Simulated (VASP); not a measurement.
# ZrS2 (P-3m1) in VASP: single point with LDA

Aim: the single point of ZrS2 with LDA.

All numbers are computed with VASP 6.6.1; they aren't measurements. Logs are shortened: lines on timing, memory, paths and dates and some standing lists are left out, and cuts for length are marked.

## (1) The cell of the first run

It takes space group P-3m1 (No. 164, trigonal). The conventional cell has a = 3.691 Å, b = 3.691 Å, c = 6.041 Å, α = 90.00°, β = 90.00°, γ = 120.00°. Within 3.4 Å of Zr (site symmetry -3m) lie 6 S at 2.56 Å. Within 3.4 Å of S (site symmetry 3m) lie 3 Zr at 2.56 Å.

## (2) Single point, LDA

Input file INCAR:

```
PREC = Accurate ; ENCUT = 520
EDIFF = 1E-7 ; ISMEAR = 0
SIGMA = 0.01 ; LREAL = F
LASPH = T ; NELM = 80
ALGO = Normal ; ISIF = 2
LWAVE = F ; LCHARG = F
GGA = CA ; NBANDS = 19
LUSENCCL = F
```

Input file KPOINTS:

```
Automatic mesh
0
Gamma
  6 6 4
```

Input file POSCAR:

```
ZrS2
1.0
    3.6913825498      0.0000000000      0.0000000000
   -1.8456912749      3.1968310632      0.0000000000
    0.0000000000      0.0000000000      6.0410770100
Zr S
1 2
Direct
    0.0000000000      0.0000000000      0.0000000000
    0.6666666667      0.3333333333      0.7644827410
    0.3333333333      0.6666666667      0.2355172590
```

Potentials or basis: VASP PAW LDA potentials, release 64 (Zr_sv, S).

Run with:

```console
$ cat potpaw_LDA.64/Zr_sv/POTCAR potpaw_LDA.64/S/POTCAR > POTCAR
$ mpirun -np 1 vasp_std > vasp.out
```

OUTCAR:

```text
PREC = Accurate
   ENCUT = 520
   EDIFF = 1E-7
   ISMEAR = 0
   LREAL = F
   LASPH = T
   NELM = 80
   ISIF = 2
   GGA = CA

 ion  position               nearest neighbor table
   1  0.000  0.000  0.000-   2 2.56   3 2.56   3 2.56   2 2.56   2 2.56   3 2.56
   2  0.667  0.333  0.764-   1 2.56   1 2.56   1 2.56
   3  0.333  0.667  0.236-   1 2.56   1 2.56   1 2.56

  LATTYP: Found a hexagonal cell.
 ALAT       =     3.6913825498
 C/A-ratio  =     1.6365350728

  Lattice vectors:

 A1 = (   3.6913825498,   0.0000000000,   0.0000000000)
 A2 = (  -1.8456912749,   3.1968310632,   0.0000000000)
 A3 = (   0.0000000000,   0.0000000000,   6.0410770100)

Analysis of symmetry for initial positions (statically):
=====================================================================
 Subroutine PRICEL returns:
 Original cell was already a primitive cell.

 Routine SETGRP: Setting up the symmetry group for a
 hexagonal supercell.

 Subroutine GETGRP returns: Found 12 space group operations
 (whereof 12 operations were pure point group operations)
 out of a pool of 24 trial point group operations.

The static configuration has the point symmetry D_3d.

Analysis of symmetry for dynamics (positions and initial velocities):
=====================================================================
 Subroutine PRICEL returns:
 Original cell was already a primitive cell.

 Routine SETGRP: Setting up the symmetry group for a
 hexagonal supercell.

 Subroutine GETGRP returns: Found 12 space group operations
 (whereof 12 operations were pure point group operations)
 out of a pool of 24 trial point group operations.

The dynamic configuration has the point symmetry D_3d.

 Subroutine INISYM returns: Found 12 space group operations
 (whereof 12 operations are pure point group operations),
 and found     1 'primitive' translations

----------------------------------------------------------------------------------------

                                     Primitive cell

  volume of cell :      71.2891

  direct lattice vectors                    reciprocal lattice vectors
     3.691382550  0.000000000  0.000000000     0.270901210  0.156404887 -0.000000000
    -1.845691275  3.196831063  0.000000000     0.000000000  0.312809773  0.000000000
     0.000000000  0.000000000  6.041077010     0.000000000 -0.000000000  0.165533397

  length of vectors
     3.691382550  3.691382550  6.041077010     0.312809773  0.312809773  0.165533397

  position of ions in fractional coordinates (direct lattice)
     0.000000000  0.000000000  0.000000000
     0.666666667  0.333333333  0.764482741
     0.333333333  0.666666667  0.235517259

  ion indices of the primitive-cell ions
   primitive index   ion index
                 1           1
                 2           2
                 3           3

----------------------------------------------------------------------------------------

 KPOINTS: Automatic mesh

Automatic generation of k-mesh.
 Grid dimensions read from file:
 generate k-points for:    6    6    4

 Generating k-lattice:

  Cartesian coordinates                     Fractional coordinates (reciprocal lattice)
     0.045150202  0.026067481 -0.000000000     0.166666667  0.000000000  0.000000000
     0.000000000  0.052134962  0.000000000     0.000000000  0.166666667  0.000000000
     0.000000000 -0.000000000  0.041383349     0.000000000  0.000000000  0.250000000

  Length of vectors
     0.052134962  0.052134962  0.041383349

  Shift w.r.t. Gamma in fractional coordinates (k-lattice)
     0.000000000  0.000000000  0.000000000

 Subroutine IBZKPT returns following result:
 ===========================================

 Found     24 irreducible k-points:

 Following reciprocal coordinates:
            Coordinates               Weight
  0.000000  0.000000  0.000000      1.000000
  0.166667  0.000000  0.000000      6.000000
  0.333333  0.000000  0.000000      6.000000
  0.500000  0.000000  0.000000      3.000000
  0.166667  0.166667  0.000000      6.000000
  0.333333  0.166667  0.000000     12.000000
[... 16 lines left out ...]
  0.333333  0.166667  0.500000     12.000000
  0.333333  0.333333  0.500000      2.000000
   k-points           NKPTS =     24   k-points in BZ     NKDIM =     24   number of bands    NBANDS=     19
   number of dos      NEDOS =    301   number of ions     NIONS =      3
   total plane-waves  NPLWV =  37632
   dimension x,y,z NGX =    28 NGY =   28 NGZ =   48
   dimension x,y,z NGXF=    56 NGYF=   56 NGZF=   96
   ions per type =               1   2
   NGX,Y,Z   is equivalent  to a cutoff of  12.61, 12.61, 13.21 a.u.
   NGXF,Y,Z  is equivalent  to a cutoff of  25.22, 25.22, 26.42 a.u.
 SYSTEM =  unknown system
   PREC   = accura    normal or accurate (medium, high low for compatibility)
   ISTART =      0    job   : 0-new  1-cont  2-samecut
   ICHARG =      2    charge: 1-file 2-atom 10-const
   ISPIN  =      1    spin polarized calculation?
   LNONCOLLINEAR =      F non collinear calculations
   LSORBIT =      F    spin-orbit coupling
   LASPH  =      T    aspherical Exc in radial PAW
   ENCUT  =  520.0 eV  38.22 Ry    6.18 a.u.   6.86  6.86 11.23*2*pi/ulx,y,z
   NELM   =     80;   NELMIN=  2; NELMDL= -5     # of ELM steps
   EDIFF  = 0.1E-06   stopping-criterion for ELM
   LREAL  =      F    real-space projection
   EDIFFG = 0.1E-05   stopping-criterion for IOM
   NSW    =      0    number of steps for IOM
   IBRION =     -1    ionic relax: 0-MD 1-quasi-New 2-CG
   NFREE  =      0    steps in history (QN), initial steepest desc. (CG)
   ISIF   =      2    stress and relaxation
   ISYM   =      2    0-nonsym 1-usesym 2-fastsym
   POTIM  = 0.5000    time-step for ionic-motion
   TEBEG  =    0.0;   TEEND  =   0.0 temperature during run
   PSTRESS=    0.0 pullay stress
   NELECT =      24.0000    total number of electrons
   NUPDOWN=      -1.0000    fix difference up-down
   EMIN   =  10.00;   EMAX   =-10.00  energy-range for DOS
   EFERMI =   0.00;   METHOD = LEGACY
   ISMEAR =     0;   SIGMA  =   0.01  broadening in eV -4-tet -1-fermi 0-gaus
   EFERMI_NEDOS =   21; number of points for ismear=-14 and -15
   IALGO  =     38    algorithm
   IMIX   =      4    mixing-type and parameters
     AMIX     =   0.40;   BMIX     =  1.00
     AMIX_MAG =   1.60;   BMIX_MAG =  1.00
  volume/ion in A,a.u.               =      23.76       160.36
  Fermi-wavevector in a.u.,A,eV,Ry     =   1.138861  2.152136 17.646828  1.297005
  Thomas-Fermi vector in A             =   2.275565
   LORBIT       =      0    0 simple, 1 ext, 2 COOP (PROOUT), +10 PAW based schemes
   GGA     = CA    functional components
   LHFCALC =     F    Hartree Fock is set to
   AEXX    =    0.0000 exact exchange contribution
   IVDW    =     0    specifies the selected vdW correction
   LEPSILON=     F    determine dielectric tensor
   LRPA    =     F    only Hartree local field effects (RPA)
 non-spin polarized calculation
 Gauss-broadening in eV      SIGMA  =   0.01
  energy-cutoff  :      520.00
  volume of cell :       71.29
 maximum number of plane-waves:      1941
   NGX = 13   NGY = 13   NGZ = 23

 number of electron      24.0000001 magnetization

 Free energy of the ion-electron system (eV)
  ---------------------------------------------------
  ext. energy  EPLUGINS =         0.00000000
  ---------------------------------------------------
  free energy    TOTEN  =       -23.31159842 eV

  energy without entropy =      -23.31159842  energy(sigma->0) =      -23.31159842

 E-fermi :   4.0207     XC(G=0):  -9.6771

 val. band max:        3.9177446786   @ k =   0.1667   0.0000   0.0000
 cond. band min:       4.8941250392   @ k =   0.5000   0.0000   0.5000
 fundamental gap:      0.9763803606
 Fermi energy:         4.0206957727

 k-point     1 :       0.0000    0.0000    0.0000
  band No.  band energies     occupation
      1     -44.7249      2.00000
      2     -22.9476      2.00000
      3     -22.7994      2.00000
      4     -22.7994      2.00000
      5      -8.5938      2.00000
      6      -7.1456      2.00000
[... 11 lines left out ...]
     18       9.4461      0.00000
     19       9.6975      0.00000

 k-point     2 :       0.1667    0.0000    0.0000
  band No.  band energies     occupation
      1     -44.7203      2.00000
      2     -22.9338      2.00000
      3     -22.8648      2.00000
      4     -22.8134      2.00000
      5      -8.3195      2.00000
      6      -7.2171      2.00000
[... 11 lines left out ...]
     18      10.5306      0.00000
     19      11.2789      0.00000

 k-point     3 :       0.3333    0.0000    0.0000
  band No.  band energies     occupation
      1     -44.7112      2.00000
      2     -22.9935      2.00000
      3     -22.9050      2.00000
      4     -22.8413      2.00000
      5      -7.7614      2.00000
      6      -7.3043      2.00000
[... 11 lines left out ...]
     18      11.2437      0.00000
     19      12.0429      0.00000

 k-point     4 :       0.5000    0.0000    0.0000
  band No.  band energies     occupation
      1     -44.7066      2.00000
      2     -23.0559      2.00000
      3     -22.8910      2.00000
      4     -22.8552      2.00000
      5      -7.6171      2.00000
      6      -7.1624      2.00000
[... 11 lines left out ...]
     18      10.5263      0.00000
     19      11.7699      0.00000

 k-point     5 :       0.1667    0.1667    0.0000
  band No.  band energies     occupation
      1     -44.7135      2.00000
      2     -22.9487      2.00000
      3     -22.9132      2.00000
      4     -22.8467      2.00000
      5      -7.8799      2.00000
      6      -7.3147      2.00000
[... 11 lines left out ...]
     18      11.9080      0.00000
     19      12.6703      0.00000
[... 334 lines left out ...]
      2     -23.0558      2.00000
      3     -22.8912      2.00000
      4     -22.8552      2.00000
      5      -7.6790      2.00000
      6      -7.0807      2.00000
[... 11 lines left out ...]
     18      10.2952      0.00000
     19      11.0330      0.00000

 k-point    22 :       0.1667    0.1667    0.5000
  band No.  band energies     occupation
      1     -44.7135      2.00000
      2     -22.9486      2.00000
      3     -22.9135      2.00000
      4     -22.8467      2.00000
      5      -7.7285      2.00000
      6      -7.4833      2.00000
[... 11 lines left out ...]
     18      12.3138      0.00000
     19      12.3396      0.00000

 k-point    23 :       0.3333    0.1667    0.5000
  band No.  band energies     occupation
      1     -44.7066      2.00000
      2     -23.0222      2.00000
      3     -22.8943      2.00000
      4     -22.8870      2.00000
      5      -7.5478      2.00000
      6      -7.2325      2.00000
[... 11 lines left out ...]
     18      10.9943      0.00000
     19      11.7072      0.00000

 k-point    24 :       0.3333    0.3333    0.5000
  band No.  band energies     occupation
      1     -44.7043      2.00000
      2     -22.9755      2.00000
      3     -22.9755      2.00000
      4     -22.8849      2.00000
      5      -7.3218      2.00000
      6      -7.3218      2.00000
[... 11 lines left out ...]
     18      11.9015      0.00000
     19      12.4376      0.00000

------------------------ aborting loop because EDIFF is reached ----------------------------------------

  FORCE on cell =-STRESS in cart. coord.  units (eV):
  Direction    XX          YY          ZZ          XY          YZ          ZX
  --------------------------------------------------------------------------------------
  -------------------------------------------------------------------------------------
  Total       -1.9449808     -1.9449808     -1.0663967     -0.0000000     -0.0000000     -0.0000000
  in kB      -43.7122114    -43.7122114    -23.9665913     -0.0000000     -0.0000000     -0.0000000
  external PRESSURE =     -37.1303380 kB  Pullay stress =       0.0000000 kB

 VOLUME and BASIS-vectors are now :
 -----------------------------------------------------------------------------
  energy-cutoff  :      520.00
  volume of cell :       71.29
      direct lattice vectors                 reciprocal lattice vectors
     3.691382550  0.000000000  0.000000000     0.270901210  0.156404887 -0.000000000
    -1.845691275  3.196831063  0.000000000     0.000000000  0.312809773  0.000000000
     0.000000000  0.000000000  6.041077010     0.000000000 -0.000000000  0.165533397

 POSITION                                       TOTAL-FORCE (eV/Angst)
 -----------------------------------------------------------------------------------
      0.00000      0.00000      0.00000        -0.000000      0.000000      0.000000
      1.84569      1.06561      4.61830         0.000000      0.000000      0.138868
     -0.00000      2.13122      1.42278         0.000000     -0.000000     -0.138868
 -----------------------------------------------------------------------------------
    total drift:                               -0.000000     -0.000000      0.000000

  FREE ENERGIE OF THE ION-ELECTRON SYSTEM (eV)
  ---------------------------------------------------
  free  energy   TOTEN  =       -23.3115984175 eV

  energy  without entropy=      -23.3115984175  energy(sigma->0) =      -23.31159842
```

Wall time 50 s (1 × NVIDIA H100 80GB with 1 thread of Intel Xeon Platinum 8481C at 2.70GHz (Sapphire Rapids), shared host); peak memory 1.2 GiB.

What came out:

```
Free energy            : -23.3116 eV
Pressure               : -3.7 GPa
Largest force          : 0.139 eV/Å
Band gap on the k mesh : 0.98 eV, indirect (least direct gap 1.53 eV)
```

Forces in eV/Å, atoms in the order of the input:
```
Zr   0.000  0.000  0.000
S    0.000  0.000  0.139
S    0.000  0.000 -0.139
```
